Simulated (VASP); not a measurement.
# IrOs (P-6m2) in VASP: single point with r2SCAN

Aim: the single point of IrOs with r2SCAN.

Everything below comes from runs of VASP 6.6.1. Logs are shortened: lines on timing, memory, paths and dates and some standing lists are left out, and cuts for length are marked.

### Step 1. The cell of the first run

It takes space group P-6m2 (No. 187, hexagonal). The conventional cell has a = 2.736 Å, b = 2.736 Å, c = 4.353 Å, α = 90.00°, β = 90.00°, γ = 120.00°. Os (site symmetry -6m2) has 6 Ir at 2.69 Å and 6 Os at 2.74 Å as nearest neighbours. Ir (site symmetry -6m2) is surrounded by 6 Os at 2.69 Å and 6 Ir at 2.74 Å.

The cell comes from a database or a generator and needn't be the stable form of this composition.

### Step 2. Single point, r2SCAN (cell and atoms relaxed by PAW)

Contents of POSCAR:

```
IrOs
1.0
    2.7360741604      0.0000000000      0.0000000000
   -1.3680370802      2.3695097296      0.0000000000
    0.0000000000      0.0000000000      4.3532720643
Os Ir
1 1
Direct
    0.0000000000      0.0000000000      0.0000000000
    0.3333333333      0.6666666667      0.5000000000
```

Contents of INCAR.step1:

```
  PREC = Accurate
  ENCUT = 520
  ISMEAR = -1
  SIGMA = 0.1
  LREAL = False
  LASPH = True
  NELM = 100
  NBANDS = 16
  GGA = PE
  ALGO = Normal
  EDIFF = 1E-4
  LWAVE = True
  LCHARG = False
```

Contents of INCAR.step2:

```
  PREC = Accurate
  ENCUT = 520
  EDIFF = 1E-7
  ISMEAR = -1
  SIGMA = 0.1
  LREAL = False
  LASPH = True
  NELM = 100
  ALGO = Normal
  ISIF = 2
  LWAVE = False
  LCHARG = False
  METAGGA = R2SCAN
  LMIXTAU = True
  NBANDS = 16
  ISTART = 1
```

Contents of KPOINTS:

```
regular mesh
0
Gamma
  20 20 12
```

Potentials or basis: VASP PAW PBE potentials, release 64 (Os, Ir).

The run is started by

```console
> cat potpaw_PBE.64/Os/POTCAR potpaw_PBE.64/Ir/POTCAR > POTCAR
> cp INCAR.step1 INCAR
> mpirun -np 1 vasp_std > vasp.out
> cp INCAR.step2 INCAR
> mpirun -np 1 vasp_std > vasp.out
```

OUTCAR:

```text
PREC = Accurate
   ENCUT = 520
   EDIFF = 1E-7
   ISMEAR = -1
   LREAL = False
   LASPH = True
   NELM = 100
   ISIF = 2
   METAGGA = R2SCAN
   ISTART = 1

 ion  position               nearest neighbor table
   1  0.000  0.000  0.000-   2 2.69   2 2.69   2 2.69   2 2.69   2 2.69   2 2.69
   2  0.333  0.667  0.500-   1 2.69   1 2.69   1 2.69   1 2.69   1 2.69   1 2.69

  LATTYP: Found a hexagonal cell.
 ALAT       =     2.7360741604
 C/A-ratio  =     1.5910650842

  Lattice vectors:

 A1 = (   2.7360741604,   0.0000000000,   0.0000000000)
 A2 = (  -1.3680370802,   2.3695097296,   0.0000000000)
 A3 = (   0.0000000000,   0.0000000000,   4.3532720643)

Analysis of symmetry for initial positions (statically):
=====================================================================
 Subroutine PRICEL returns:
 Original cell was already a primitive cell.

 Routine SETGRP: Setting up the symmetry group for a
 hexagonal supercell.

 Subroutine GETGRP returns: Found 12 space group operations
 (whereof 12 operations were pure point group operations)
 out of a pool of 24 trial point group operations.

The static configuration has the point symmetry D_3h.

Analysis of symmetry for dynamics (positions and initial velocities):
=====================================================================
 Subroutine PRICEL returns:
 Original cell was already a primitive cell.

 Routine SETGRP: Setting up the symmetry group for a
 hexagonal supercell.

 Subroutine GETGRP returns: Found 12 space group operations
 (whereof 12 operations were pure point group operations)
 out of a pool of 24 trial point group operations.

The dynamic configuration has the point symmetry D_3h.

 Subroutine INISYM returns: Found 12 space group operations
 (whereof 12 operations are pure point group operations),
 and found     1 'primitive' translations

----------------------------------------------------------------------------------------

                                     Primitive cell

  volume of cell :      28.2229

  direct lattice vectors                    reciprocal lattice vectors
     2.736074160  0.000000000  0.000000000     0.365487169  0.211014116  0.000000000
    -1.368037080  2.369509730  0.000000000     0.000000000  0.422028231  0.000000000
     0.000000000  0.000000000  4.353272064     0.000000000  0.000000000  0.229712268

  length of vectors
     2.736074160  2.736074160  4.353272064     0.422028231  0.422028231  0.229712268

  position of ions in fractional coordinates (direct lattice)
     0.000000000  0.000000000  0.000000000
     0.333333333  0.666666667  0.500000000

  ion indices of the primitive-cell ions
   primitive index   ion index
                 1           1
                 2           2

----------------------------------------------------------------------------------------

 KPOINTS: regular mesh

Automatic generation of k-mesh.
 Grid dimensions read from file:
 generate k-points for:   20   20   12

 Generating k-lattice:

  Cartesian coordinates                     Fractional coordinates (reciprocal lattice)
     0.018274358  0.010550706  0.000000000     0.050000000  0.000000000  0.000000000
     0.000000000  0.021101412  0.000000000     0.000000000  0.050000000  0.000000000
     0.000000000  0.000000000  0.019142689     0.000000000  0.000000000  0.083333333

  Length of vectors
     0.021101412  0.021101412  0.019142689

  Shift w.r.t. Gamma in fractional coordinates (k-lattice)
     0.000000000  0.000000000  0.000000000

 Subroutine IBZKPT returns following result:
 ===========================================

 Found    308 irreducible k-points:

 Following reciprocal coordinates:
            Coordinates               Weight
  0.000000  0.000000  0.000000      1.000000
  0.050000  0.000000  0.000000      6.000000
  0.100000  0.000000  0.000000      6.000000
  0.150000 -0.000000  0.000000      6.000000
  0.200000  0.000000  0.000000      6.000000
  0.250000  0.000000  0.000000      6.000000
[... 16 lines left out ...]
  0.200000  0.100000  0.000000     12.000000
  0.250000  0.100000  0.000000     12.000000
 [... further k-points ...]
   k-points           NKPTS =    308   k-points in BZ     NKDIM =    308   number of bands    NBANDS=     16
   number of dos      NEDOS =    301   number of ions     NIONS =      2
   total plane-waves  NPLWV =  12800
   dimension x,y,z NGX =    20 NGY =   20 NGZ =   32
   dimension x,y,z NGXF=    40 NGYF=   40 NGZF=   64
   ions per type =               1   1
   NGX,Y,Z   is equivalent  to a cutoff of  12.15, 12.15, 12.22 a.u.
   NGXF,Y,Z  is equivalent  to a cutoff of  24.30, 24.30, 24.44 a.u.
 SYSTEM =  unknown system
   PREC   = accura    normal or accurate (medium, high low for compatibility)
   ISTART =      1    job   : 0-new  1-cont  2-samecut
   ICHARG =      0    charge: 1-file 2-atom 10-const
   ISPIN  =      1    spin polarized calculation?
   LNONCOLLINEAR =      F non collinear calculations
   LSORBIT =      F    spin-orbit coupling
   LASPH  =      T    aspherical Exc in radial PAW
   ENCUT  =  520.0 eV  38.22 Ry    6.18 a.u.   5.09  5.09  8.09*2*pi/ulx,y,z
   NELM   =    100;   NELMIN=  2; NELMDL=  0     # of ELM steps
   EDIFF  = 0.1E-06   stopping-criterion for ELM
   LREAL  =      F    real-space projection
   EDIFFG = 0.1E-05   stopping-criterion for IOM
   NSW    =      0    number of steps for IOM
   IBRION =     -1    ionic relax: 0-MD 1-quasi-New 2-CG
   NFREE  =      0    steps in history (QN), initial steepest desc. (CG)
   ISIF   =      2    stress and relaxation
   ISYM   =      2    0-nonsym 1-usesym 2-fastsym
   POTIM  = 0.5000    time-step for ionic-motion
   TEBEG  =    0.0;   TEEND  =   0.0 temperature during run
   PSTRESS=    0.0 pullay stress
   NELECT =      17.0000    total number of electrons
   NUPDOWN=      -1.0000    fix difference up-down
   EMIN   =  10.00;   EMAX   =-10.00  energy-range for DOS
   EFERMI =   0.00;   METHOD = LEGACY
   ISMEAR =    -1;   SIGMA  =   0.10  broadening in eV -4-tet -1-fermi 0-gaus
   EFERMI_NEDOS =   21; number of points for ismear=-14 and -15
   IALGO  =     38    algorithm
   IMIX   =      4    mixing-type and parameters
     AMIX     =   0.40;   BMIX     =  1.00
     AMIX_MAG =   1.60;   BMIX_MAG =  1.00
  volume/ion in A,a.u.               =      14.11        95.23
  Fermi-wavevector in a.u.,A,eV,Ry     =   1.382580  2.612698 26.007927  1.911529
  Thomas-Fermi vector in A             =   2.507258
   LORBIT       =      0    0 simple, 1 ext, 2 COOP (PROOUT), +10 PAW based schemes
   METAGGA = R2SCAN    functional components
   LHFCALC =     F    Hartree Fock is set to
   AEXX    =    0.0000 exact exchange contribution
   IVDW    =     0    specifies the selected vdW correction
   LEPSILON=     F    determine dielectric tensor
   LRPA    =     F    only Hartree local field effects (RPA)
 non-spin polarized calculation
  energy-cutoff  :      520.00
  volume of cell :       28.22
 maximum number of plane-waves:       778
   NGX = 11   NGY = 11   NGZ = 17

 number of electron      17.0000000 magnetization

 Free energy of the ion-electron system (eV)
  ---------------------------------------------------
  ext. energy  EPLUGINS =         0.00000000
  ---------------------------------------------------
  free energy    TOTEN  =      -105.32167627 eV

  energy without entropy =     -105.27309879  energy(sigma->0) =     -105.29738753

 E-fermi :   9.9073     XC(G=0): -15.3480

 val. band max:        9.9058899398   @ k =   0.1500   0.1000   0.5000
 cond. band min:       9.9076553611   @ k =   0.4000   0.0000   0.1667
 fundamental gap:      0.0017654213
 Fermi energy:         9.9073365990

 k-point     1 :       0.0000    0.0000    0.0000
  band No.  band energies     occupation
      1      -1.7932      2.00000
      2       1.4377      2.00000
      3       5.9562      2.00000
      4       5.9562      2.00000
      5       6.2760      2.00000
      6       7.1699      2.00000
[... 8 lines left out ...]
     15      27.2666      0.00000
     16      28.3270      0.00000

 k-point     2 :       0.0500    0.0000    0.0000
  band No.  band energies     occupation
      1      -1.6895      2.00000
      2       1.5292      2.00000
      3       5.7611      2.00000
      4       6.0409      2.00000
      5       6.4319      2.00000
      6       7.1240      2.00000
[... 8 lines left out ...]
     15      27.4004      0.00000
     16      28.4967      0.00000

 k-point     3 :       0.1000    0.0000    0.0000
  band No.  band energies     occupation
      1      -1.3852      2.00000
      2       1.7890      2.00000
      3       5.4297      2.00000
      4       6.2918      2.00000
      5       6.5944      2.00000
      6       6.9194      2.00000
[... 8 lines left out ...]
     15      27.7639      0.00000
     16      28.9316      0.00000

 k-point     4 :       0.1500   -0.0000    0.0000
  band No.  band energies     occupation
      1      -0.9016      2.00000
      2       2.1659      2.00000
      3       5.0872      2.00000
      4       6.1721      2.00000
      5       6.4965      2.00000
      6       6.6986      2.00000
[... 8 lines left out ...]
     15      28.1222      0.00000
     16      28.8416      0.00000
[... 324 lines left out ...]
 k-point    22 :       0.1500    0.1000    0.0000
  band No.  band energies     occupation
      1      -0.0070      2.00000
      2       2.7830      2.00000
      3       4.5661      2.00000
      4       5.1735      2.00000
      5       6.2928      2.00000
      6       6.3268      2.00000
[... 8 lines left out ...]
     15      26.3615      0.00000
     16      27.8370      0.00000

 k-point    23 :       0.2000    0.1000    0.0000
  band No.  band energies     occupation
      1       0.6877      2.00000
      2       3.0210      2.00000
      3       4.4606      2.00000
      4       4.4961      2.00000
      5       6.0629      2.00000
      6       6.2173      2.00000
[... 8 lines left out ...]
     15      25.2243      0.00000
     16      26.9333      0.00000

 k-point    24 :       0.2500    0.1000    0.0000
  band No.  band energies     occupation
      1       1.3694      2.00000
      2       2.9627      2.00000
      3       3.9029      2.00000
      4       4.6550      2.00000
      5       5.8539      2.00000
      6       6.3268      2.00000
[... 8 lines left out ...]
     15      23.9528      0.00000
     16      26.1654      0.00000

 [... further k-points ...]

------------------------ aborting loop because EDIFF is reached ----------------------------------------

  FORCE on cell =-STRESS in cart. coord.  units (eV):
  Direction    XX          YY          ZZ          XY          YZ          ZX
  --------------------------------------------------------------------------------------
  -------------------------------------------------------------------------------------
  Total        0.3090816      0.3090816      0.3471096      0.0000000     -0.0000000      0.0000000
  in kB       17.5461364     17.5461364     19.7049350      0.0000000     -0.0000000      0.0000000
  external PRESSURE =      18.2657360 kB  Pullay stress =       0.0000000 kB

 VOLUME and BASIS-vectors are now :
 -----------------------------------------------------------------------------
  energy-cutoff  :      520.00
  volume of cell :       28.22
      direct lattice vectors                 reciprocal lattice vectors
     2.736074160  0.000000000  0.000000000     0.365487169  0.211014116  0.000000000
    -1.368037080  2.369509730  0.000000000     0.000000000  0.422028231  0.000000000
     0.000000000  0.000000000  4.353272064     0.000000000  0.000000000  0.229712268

 POSITION                                       TOTAL-FORCE (eV/Angst)
 -----------------------------------------------------------------------------------
      0.00000      0.00000      0.00000        -0.000000     -0.000000      0.000000
     -0.00000      1.57967      2.17664         0.000000      0.000000      0.000000
 -----------------------------------------------------------------------------------
    total drift:                               -0.000000      0.000000     -0.000000

  FREE ENERGIE OF THE ION-ELECTRON SYSTEM (eV)
  ---------------------------------------------------
  free  energy   TOTEN  =      -105.3216762713 eV

  energy  without entropy=     -105.2730987939  energy(sigma->0) =     -105.29738753
```

It took 4.5 min on 1 thread of Intel Xeon Platinum 8488C (Sapphire Rapids), shared host; peak memory 0.27 GiB.

What came out:

```
Free energy            : -105.3217 eV
Pressure               : 1.8 GPa
Band gap on the k mesh : none (metal or under the smearing width)
```

Levels at points of the mesh, in eV from the Fermi level:
```
           k point  band 4  band 5  band 6  band 7  band 8  band 9  band 10  band 11  band 12  band 13
(0.00, 0.00, 0.00)   -3.95   -3.63   -2.74   -2.74   -2.41   -2.41    -0.52     0.94     0.94     8.41
(0.50, 0.00, 0.00)   -4.28   -3.53   -3.35   -2.66    0.67    1.77     2.28     3.47     5.23     9.11
(0.00, 0.00, 0.50)   -4.24   -4.24   -4.03   -3.70   -3.70   -0.35    -0.35     0.49     0.49    14.24
(0.50, 0.00, 0.50)   -5.88   -2.46   -1.46   -1.00   -0.52    0.79     2.28     2.29     2.82     8.29
```

Caveat: the PAW data sets were made with another functional, which shifts forces and pressure a little.
